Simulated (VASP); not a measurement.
# Ba3PbO (Pm-3m) in VASP: further runs

The runs below take Ba3PbO through single point, relaxation of cell and atoms, with r2SCAN.

Program: VASP 6.6.1. These are calculated values, not measurements. Logs are shortened: lines on timing, memory, paths and dates and some standing lists are left out, and cuts for length are marked.

### 1 The cell of the first run

The structure is cubic, space group Pm-3m (No. 221). Conventional cell: a = 5.489 Å, b = 5.489 Å, c = 5.489 Å, α = 90.00°, β = 90.00°, γ = 90.00°. Ba (site symmetry 4/mmm) has 2 O at 2.74 Å within 3.6 Å. Within 5.1 Å of Pb (site symmetry m-3m) lie 12 Ba at 3.88 Å and 8 O at 4.75 Å. Within 3.6 Å of O (site symmetry m-3m) lie 6 Ba at 2.74 Å.

### 2 Single point, r2SCAN

Input file POSCAR:

```
Ba3PbO
1.0
    5.4894228409      0.0000000000      0.0000000000
    0.0000000000      5.4894228409      0.0000000000
    0.0000000000      0.0000000000      5.4894228409
Ba Pb O
3 1 1
Direct
    0.5000000000      0.0000000000      0.5000000000
    0.0000000000      0.5000000000      0.5000000000
    0.5000000000      0.5000000000      0.0000000000
    0.0000000000      0.0000000000      0.0000000000
    0.5000000000      0.5000000000      0.5000000000
```

Input file INCAR.step1:

```
SYSTEM = Ba3PbO
ALGO     = Normal         ! electronic algorithm
EDIFF    = 1E-4           ! SCF threshold, eV
ENCUT    = 520            ! plane-wave cutoff, eV
GGA      = PE             ! functional
ISMEAR   = -1             ! smearing method
LASPH    = .TRUE.         ! aspherical terms in the spheres
LCHARG   = .FALSE.        ! write CHGCAR
LREAL    = .FALSE.        ! projectors in reciprocal space
LWAVE    = .TRUE.         ! write WAVECAR
NBANDS   = 33             ! bands
NELM     = 60             ! most SCF steps
PREC     = Accurate       ! precision mode
SIGMA    = 0.05           ! smearing width, eV
```

Input file INCAR.step2:

```
SYSTEM = Ba3PbO
ALGO     = Normal         ! electronic algorithm
EDIFF    = 1E-6           ! SCF threshold, eV
ENCUT    = 520            ! plane-wave cutoff, eV
ISIF     = 2              ! what is computed and relaxed
ISMEAR   = -1             ! smearing method
ISTART   = 1            
LASPH    = .TRUE.         ! aspherical terms in the spheres
LCHARG   = .TRUE.         ! write CHGCAR
LELF     = .TRUE.         ! ELF
LMIXTAU  = .TRUE.       
LREAL    = .FALSE.        ! projectors in reciprocal space
LVHAR    = .TRUE.       
LWAVE    = .FALSE.        ! write WAVECAR
METAGGA  = R2SCAN         ! meta-GGA
NBANDS   = 33             ! bands
NELM     = 60             ! most SCF steps
PREC     = Accurate       ! precision mode
SIGMA    = 0.05           ! smearing width, eV
```

Input file KPOINTS:

```
k-points
0
G
  7 7 7
  0 0 0
```

Potentials or basis: VASP PAW PBE potentials, release 64 (Ba_sv, Pb_d, O).

The run is started by

```bash
$ cat potpaw_PBE.64/Ba_sv/POTCAR potpaw_PBE.64/Pb_d/POTCAR potpaw_PBE.64/O/POTCAR > POTCAR
$ cp INCAR.step1 INCAR
$ mpirun -np 1 vasp_std > vasp.out
$ cp INCAR.step2 INCAR
$ mpirun -np 1 vasp_std > vasp.out
```

OUTCAR:

```text
SYSTEM = Ba3PbO
   EDIFF = 1E-6
   ENCUT = 520
   ISIF = 2
   ISMEAR = -1
   ISTART = 1
   LASPH = .TRUE.
   LREAL = .FALSE.
   METAGGA = R2SCAN
   NELM = 60
   PREC = Accurate

 ion  position               nearest neighbor table
   1  0.500  0.000  0.500-   5 2.74   5 2.74   4 3.88   2 3.88   3 3.88   4 3.88   2 3.88   3 3.88
                             3 3.88   3 3.88   2 3.88   4 3.88   4 3.88   2 3.88
   2  0.000  0.500  0.500-   5 2.74   5 2.74   4 3.88   1 3.88   3 3.88   4 3.88   1 3.88   4 3.88
                             4 3.88   1 3.88   3 3.88   3 3.88   3 3.88   1 3.88
   3  0.500  0.500  0.000-   5 2.74   5 2.74   4 3.88   1 3.88   1 3.88   2 3.88   2 3.88   1 3.88
                             4 3.88   1 3.88   2 3.88   4 3.88   2 3.88   4 3.88
   4  0.000  0.000  0.000-   1 3.88   2 3.88   3 3.88   1 3.88   2 3.88   2 3.88   3 3.88   2 3.88
                             1 3.88   3 3.88   1 3.88   3 3.88
   5  0.500  0.500  0.500-   1 2.74   2 2.74   3 2.74   3 2.74   1 2.74   2 2.74

  LATTYP: Found a simple cubic cell.
 ALAT       =     5.4894228409

  Lattice vectors:

 A1 = (   5.4894228409,   0.0000000000,   0.0000000000)
 A2 = (   0.0000000000,   5.4894228409,   0.0000000000)
 A3 = (   0.0000000000,   0.0000000000,   5.4894228409)

Analysis of symmetry for initial positions (statically):
=====================================================================
 Subroutine PRICEL returns:
 Original cell was already a primitive cell.

 Routine SETGRP: Setting up the symmetry group for a
 simple cubic supercell.

 Subroutine GETGRP returns: Found 48 space group operations
 (whereof 48 operations were pure point group operations)
 out of a pool of 48 trial point group operations.

The static configuration has the point symmetry O_h .

Analysis of symmetry for dynamics (positions and initial velocities):
=====================================================================
 Subroutine PRICEL returns:
 Original cell was already a primitive cell.

 Routine SETGRP: Setting up the symmetry group for a
 simple cubic supercell.

 Subroutine GETGRP returns: Found 48 space group operations
 (whereof 48 operations were pure point group operations)
 out of a pool of 48 trial point group operations.

The dynamic configuration has the point symmetry O_h .

 Subroutine INISYM returns: Found 48 space group operations
 (whereof 48 operations are pure point group operations),
 and found     1 'primitive' translations

----------------------------------------------------------------------------------------

                                     Primitive cell

  volume of cell :     165.4170

  direct lattice vectors                    reciprocal lattice vectors
     5.489422841  0.000000000  0.000000000     0.182168514  0.000000000  0.000000000
     0.000000000  5.489422841  0.000000000     0.000000000  0.182168514  0.000000000
     0.000000000  0.000000000  5.489422841     0.000000000  0.000000000  0.182168514

  length of vectors
     5.489422841  5.489422841  5.489422841     0.182168514  0.182168514  0.182168514

  position of ions in fractional coordinates (direct lattice)
     0.500000000  0.000000000  0.500000000
     0.000000000  0.500000000  0.500000000
     0.500000000  0.500000000  0.000000000
     0.000000000  0.000000000  0.000000000
     0.500000000  0.500000000  0.500000000

  ion indices of the primitive-cell ions
   primitive index   ion index
                 1           1
                 2           2
                 3           3
                 4           4
                 5           5

----------------------------------------------------------------------------------------

 KPOINTS: k-points

Automatic generation of k-mesh.
 Grid dimensions read from file:
 generate k-points for:    7    7    7

 Generating k-lattice:

  Cartesian coordinates                     Fractional coordinates (reciprocal lattice)
     0.026024073  0.000000000  0.000000000     0.142857143  0.000000000  0.000000000
     0.000000000  0.026024073  0.000000000     0.000000000  0.142857143  0.000000000
     0.000000000  0.000000000  0.026024073     0.000000000  0.000000000  0.142857143

  Length of vectors
     0.026024073  0.026024073  0.026024073

  Shift w.r.t. Gamma in fractional coordinates (k-lattice)
     0.000000000  0.000000000  0.000000000

 Subroutine IBZKPT returns following result:
 ===========================================

 Found     20 irreducible k-points:

 Following reciprocal coordinates:
            Coordinates               Weight
  0.000000  0.000000  0.000000      1.000000
  0.142857  0.000000  0.000000      6.000000
  0.285714  0.000000  0.000000      6.000000
  0.428571  0.000000  0.000000      6.000000
  0.142857  0.142857  0.000000     12.000000
  0.285714  0.142857  0.000000     24.000000
[... 12 lines left out ...]
  0.428571  0.428571  0.285714     24.000000
  0.428571  0.428571  0.428571      8.000000
   k-points           NKPTS =     20   k-points in BZ     NKDIM =     20   number of bands    NBANDS=     33
   number of dos      NEDOS =    301   number of ions     NIONS =      5
   total plane-waves  NPLWV =  74088
   dimension x,y,z NGX =    42 NGY =   42 NGZ =   42
   dimension x,y,z NGXF=    84 NGYF=   84 NGZF=   84
   ions per type =               3   1   1
   NGX,Y,Z   is equivalent  to a cutoff of  12.72, 12.72, 12.72 a.u.
   NGXF,Y,Z  is equivalent  to a cutoff of  25.44, 25.44, 25.44 a.u.
 SYSTEM =  Ba3PbO
   PREC   = accura    normal or accurate (medium, high low for compatibility)
   ISTART =      1    job   : 0-new  1-cont  2-samecut
   ICHARG =      0    charge: 1-file 2-atom 10-const
   ISPIN  =      1    spin polarized calculation?
   LNONCOLLINEAR =      F non collinear calculations
   LSORBIT =      F    spin-orbit coupling
   LASPH  =      T    aspherical Exc in radial PAW
   ENCUT  =  520.0 eV  38.22 Ry    6.18 a.u.  10.21 10.21 10.21*2*pi/ulx,y,z
   NELM   =     60;   NELMIN=  2; NELMDL=  0     # of ELM steps
   EDIFF  = 0.1E-05   stopping-criterion for ELM
   LREAL  =      F    real-space projection
   EDIFFG = 0.1E-04   stopping-criterion for IOM
   NSW    =      0    number of steps for IOM
   IBRION =     -1    ionic relax: 0-MD 1-quasi-New 2-CG
   NFREE  =      0    steps in history (QN), initial steepest desc. (CG)
   ISIF   =      2    stress and relaxation
   ISYM   =      2    0-nonsym 1-usesym 2-fastsym
   POTIM  = 0.5000    time-step for ionic-motion
   TEBEG  =    0.0;   TEEND  =   0.0 temperature during run
   PSTRESS=    0.0 pullay stress
   NELECT =      50.0000    total number of electrons
   NUPDOWN=      -1.0000    fix difference up-down
   EMIN   =  10.00;   EMAX   =-10.00  energy-range for DOS
   EFERMI =   0.00;   METHOD = LEGACY
   ISMEAR =    -1;   SIGMA  =   0.05  broadening in eV -4-tet -1-fermi 0-gaus
   EFERMI_NEDOS =   21; number of points for ismear=-14 and -15
   IALGO  =     38    algorithm
   IMIX   =      4    mixing-type and parameters
     AMIX     =   0.40;   BMIX     =  1.00
     AMIX_MAG =   1.60;   BMIX_MAG =  1.00
  volume/ion in A,a.u.               =      33.08       223.26
  Fermi-wavevector in a.u.,A,eV,Ry     =   1.098681  2.076205 16.423582  1.207099
  Thomas-Fermi vector in A             =   2.235062
   LORBIT       =      0    0 simple, 1 ext, 2 COOP (PROOUT), +10 PAW based schemes
   METAGGA = R2SCAN    functional components
   LHFCALC =     F    Hartree Fock is set to
   AEXX    =    0.0000 exact exchange contribution
   IVDW    =     0    specifies the selected vdW correction
   LEPSILON=     F    determine dielectric tensor
   LRPA    =     F    only Hartree local field effects (RPA)
 non-spin polarized calculation
  energy-cutoff  :      520.00
  volume of cell :      165.42
 maximum number of plane-waves:      4470
 NGX is ok and might be reduce to    42
   NGX = 21   NGY = 21   NGZ = 21

 number of electron      49.9999997 magnetization

 Free energy of the ion-electron system (eV)
  ---------------------------------------------------
  ext. energy  EPLUGINS =         0.00000000
  ---------------------------------------------------
  free energy    TOTEN  =      -149.37031304 eV

  energy without entropy =     -149.36841766  energy(sigma->0) =     -149.36936535

 E-fermi :   3.9488     XC(G=0):  -9.5613

 val. band max:        3.8387466010   @ k =   0.0000   0.0000   0.0000
 cond. band min:       4.0221678082   @ k =   0.1429   0.0000   0.0000
 fundamental gap:      0.1834212071
 Fermi energy:         3.9488261567

 k-point     1 :       0.0000    0.0000    0.0000
  band No.  band energies     occupation
      1     -25.7391      2.00000
      2     -25.4891      2.00000
      3     -25.4891      2.00000
      4     -15.0818      2.00000
      5     -12.4048      2.00000
      6     -12.4048      2.00000
[... 25 lines left out ...]
     32       7.3305      0.00000
     33       7.5514      0.00000

 k-point     2 :       0.1429    0.0000    0.0000
  band No.  band energies     occupation
      1     -25.7281      2.00000
      2     -25.4995      2.00000
      3     -25.4889      2.00000
      4     -15.1230      2.00000
      5     -12.4081      2.00000
      6     -12.4081      2.00000
[... 25 lines left out ...]
     32       7.3087      0.00000
     33       7.5061      0.00000

 k-point     3 :       0.2857    0.0000    0.0000
  band No.  band energies     occupation
      1     -25.6985      2.00000
      2     -25.5276      2.00000
      3     -25.4885      2.00000
      4     -15.2106      2.00000
      5     -12.4153      2.00000
      6     -12.4153      2.00000
[... 25 lines left out ...]
     32       7.0146      0.00000
     33       7.7639      0.00000

 k-point     4 :       0.4286    0.0000    0.0000
  band No.  band energies     occupation
      1     -25.6640      2.00000
      2     -25.5609      2.00000
      3     -25.4882      2.00000
      4     -15.2766      2.00000
      5     -12.4210      2.00000
      6     -12.4210      2.00000
[... 25 lines left out ...]
     32       6.6787      0.00000
     33       7.7086      0.00000

 k-point     5 :       0.1429    0.1429    0.0000
  band No.  band energies     occupation
      1     -25.7174      2.00000
      2     -25.5039      2.00000
      3     -25.4943      2.00000
      4     -15.1640      2.00000
      5     -12.4105      2.00000
      6     -12.4084      2.00000
[... 460 lines left out ...]
 k-point    18 :       0.4286    0.2857    0.2857
  band No.  band energies     occupation
      1     -25.6079      2.00000
      2     -25.5599      2.00000
      3     -25.5356      2.00000
      4     -15.5342      2.00000
      5     -12.4126      2.00000
      6     -12.4117      2.00000
[... 25 lines left out ...]
     32       7.1009      0.00000
     33       8.0961      0.00000

 k-point    19 :       0.4286    0.4286    0.2857
  band No.  band energies     occupation
      1     -25.5859      2.00000
      2     -25.5619      2.00000
      3     -25.5527      2.00000
      4     -15.6009      2.00000
      5     -12.4108      2.00000
      6     -12.4105      2.00000
[... 25 lines left out ...]
     32       6.8750      0.00000
     33       7.9226      0.00000

 k-point    20 :       0.4286    0.4286    0.4286
  band No.  band energies     occupation
      1     -25.5741      2.00000
      2     -25.5616      2.00000
      3     -25.5616      2.00000
      4     -15.6677      2.00000
      5     -12.4060      2.00000
      6     -12.4056      2.00000
[... 25 lines left out ...]
     32       6.4865      0.00000
     33       8.2039      0.00000

------------------------ aborting loop because EDIFF is reached ----------------------------------------

  FORCE on cell =-STRESS in cart. coord.  units (eV):
  Direction    XX          YY          ZZ          XY          YZ          ZX
  --------------------------------------------------------------------------------------
  -------------------------------------------------------------------------------------
  Total        0.7566403      0.7566403      0.7566403     -0.0000000     -0.0000000      0.0000000
  in kB        7.3285831      7.3285831      7.3285831     -0.0000000     -0.0000000      0.0000000
  external PRESSURE =       7.3285831 kB  Pullay stress =       0.0000000 kB

 VOLUME and BASIS-vectors are now :
 -----------------------------------------------------------------------------
  energy-cutoff  :      520.00
  volume of cell :      165.42
      direct lattice vectors                 reciprocal lattice vectors
     5.489422841  0.000000000  0.000000000     0.182168514  0.000000000  0.000000000
     0.000000000  5.489422841  0.000000000     0.000000000  0.182168514  0.000000000
     0.000000000  0.000000000  5.489422841     0.000000000  0.000000000  0.182168514

 POSITION                                       TOTAL-FORCE (eV/Angst)
 -----------------------------------------------------------------------------------
      2.74471      0.00000      2.74471         0.000000      0.000000      0.000000
      0.00000      2.74471      2.74471         0.000000      0.000000      0.000000
      2.74471      2.74471      0.00000         0.000000      0.000000      0.000000
      0.00000      0.00000      0.00000         0.000000      0.000000      0.000000
      2.74471      2.74471      2.74471         0.000000      0.000000      0.000000
 -----------------------------------------------------------------------------------
    total drift:                                0.000000     -0.000000     -0.000000

  FREE ENERGIE OF THE ION-ELECTRON SYSTEM (eV)
  ---------------------------------------------------
  free  energy   TOTEN  =      -149.3703130371 eV

  energy  without entropy=     -149.3684176556  energy(sigma->0) =     -149.36936535
```

It took 5.1 min on 1 thread of Intel Xeon Platinum 8559C (Emerald Rapids), shared host; peak memory 0.35 GiB.

What came out:

- Free energy: -149.3703 eV
- Pressure: 0.7 GPa
- Band gap on the k mesh: zero (bands 25 and 26 overlap by 0.12 eV)

Caveat: the PAW data sets were made with another functional, which shifts forces and pressure a little; spin-orbit coupling is left out, which moves the levels of the heavy elements.

### 3 Relaxation of cell and atoms, r2SCAN

This run uses another cell than the first one, of 33.67 Å³/atom.

POSCAR: that of step 2 with these lines changed.

```diff
@@ -2,5 +2,5 @@
 1.0
-    5.4894228409      0.0000000000      0.0000000000
-    0.0000000000      5.4894228409      0.0000000000
-    0.0000000000      0.0000000000      5.4894228409
+    5.5218457000      0.0000000000      0.0000000000
+    0.0000000000      5.5218457000      0.0000000000
+    0.0000000000      0.0000000000      5.5218457000
 Ba Pb O
```

Input file INCAR.step1:

```
SYSTEM = Ba3PbO
PREC = Accurate
ENCUT = 600
ISMEAR = -1
SIGMA = 0.05
LREAL = .FALSE.
LASPH = .TRUE.
NELM = 60
GGA = PE
ALGO = Normal
EDIFF = 1E-4
LWAVE = .TRUE.
LCHARG = .FALSE.
```

Input file INCAR.step2:

```
SYSTEM = Ba3PbO
PREC = Accurate
ENCUT = 600
EDIFF = 1E-6
ISMEAR = -1
SIGMA = 0.05
LREAL = .FALSE.
LASPH = .TRUE.
NELM = 60
ALGO = Normal
ISIF = 3
LWAVE = .FALSE.
LCHARG = .FALSE.
METAGGA = R2SCAN
LMIXTAU = .TRUE.
IBRION = 2
NSW = 80
EDIFFG = -0.01
ISTART = 1
```

Input file KPOINTS:

```
regular mesh
0
G
  7 7 7
  0 0 0
```

Potentials or basis: VASP PAW PBE potentials, release 64 (Ba_sv, Pb_d, O).

The run is started by

```bash
$ cat potpaw_PBE.64/Ba_sv/POTCAR potpaw_PBE.64/Pb_d/POTCAR potpaw_PBE.64/O/POTCAR > POTCAR
$ cp INCAR.step1 INCAR
$ mpirun -np 1 vasp_std > vasp.out
$ cp INCAR.step2 INCAR
$ mpirun -np 1 vasp_std > vasp.out
```

It took 5.1 min on 1 thread of Intel Xeon Platinum 8559C (Emerald Rapids), shared host; peak memory 0.45 GiB.

It converged, with:

```yaml
Free_energy: -149.3801 eV
Pressure_after_relaxing: 0.0 GPa
Band_gap_on_the_k_mesh: zero (bands 25 and 26 overlap by 0.13 eV)
```

Final structure:
```cif
data_structure
_symmetry_space_group_name_H-M 'P 1'
_symmetry_Int_Tables_number 1
_cell_length_a 5.5218
_cell_length_b 5.5218
_cell_length_c 5.5218
_cell_angle_alpha 90.000
_cell_angle_beta 90.000
_cell_angle_gamma 90.000
_cell_volume 168.37
loop_
_atom_site_label
_atom_site_type_symbol
_atom_site_fract_x
_atom_site_fract_y
_atom_site_fract_z
_atom_site_occupancy
Ba1 Ba 0.50000 0.00000 0.50000 1
Ba2 Ba 0.00000 0.50000 0.50000 1
Ba3 Ba 0.50000 0.50000 0.00000 1
Pb1 Pb 0.00000 0.00000 0.00000 1
O1 O 0.50000 0.50000 0.50000 1
```

Levels at points of the mesh, in eV from the Fermi level:
| k point | band 22 | band 23 | band 24 | band 25 | band 26 | band 27 | band 28 | band 29 |
| --- | --- | --- | --- | --- | --- | --- | --- | --- |
| (0.00, 0.00, 0.00) | -3.03 | -0.11 | -0.11 | 0.20 | 0.20 | 0.20 | 0.33 | 0.33 |

Caveat: the relaxation stopped at its first step, so nothing moved; the PAW data sets were made with another functional, which shifts forces and pressure a little; spin-orbit coupling is left out, which moves the levels of the heavy elements.

The gap in the log of VASP goes by the Fermi energy; the results here count the filled bands.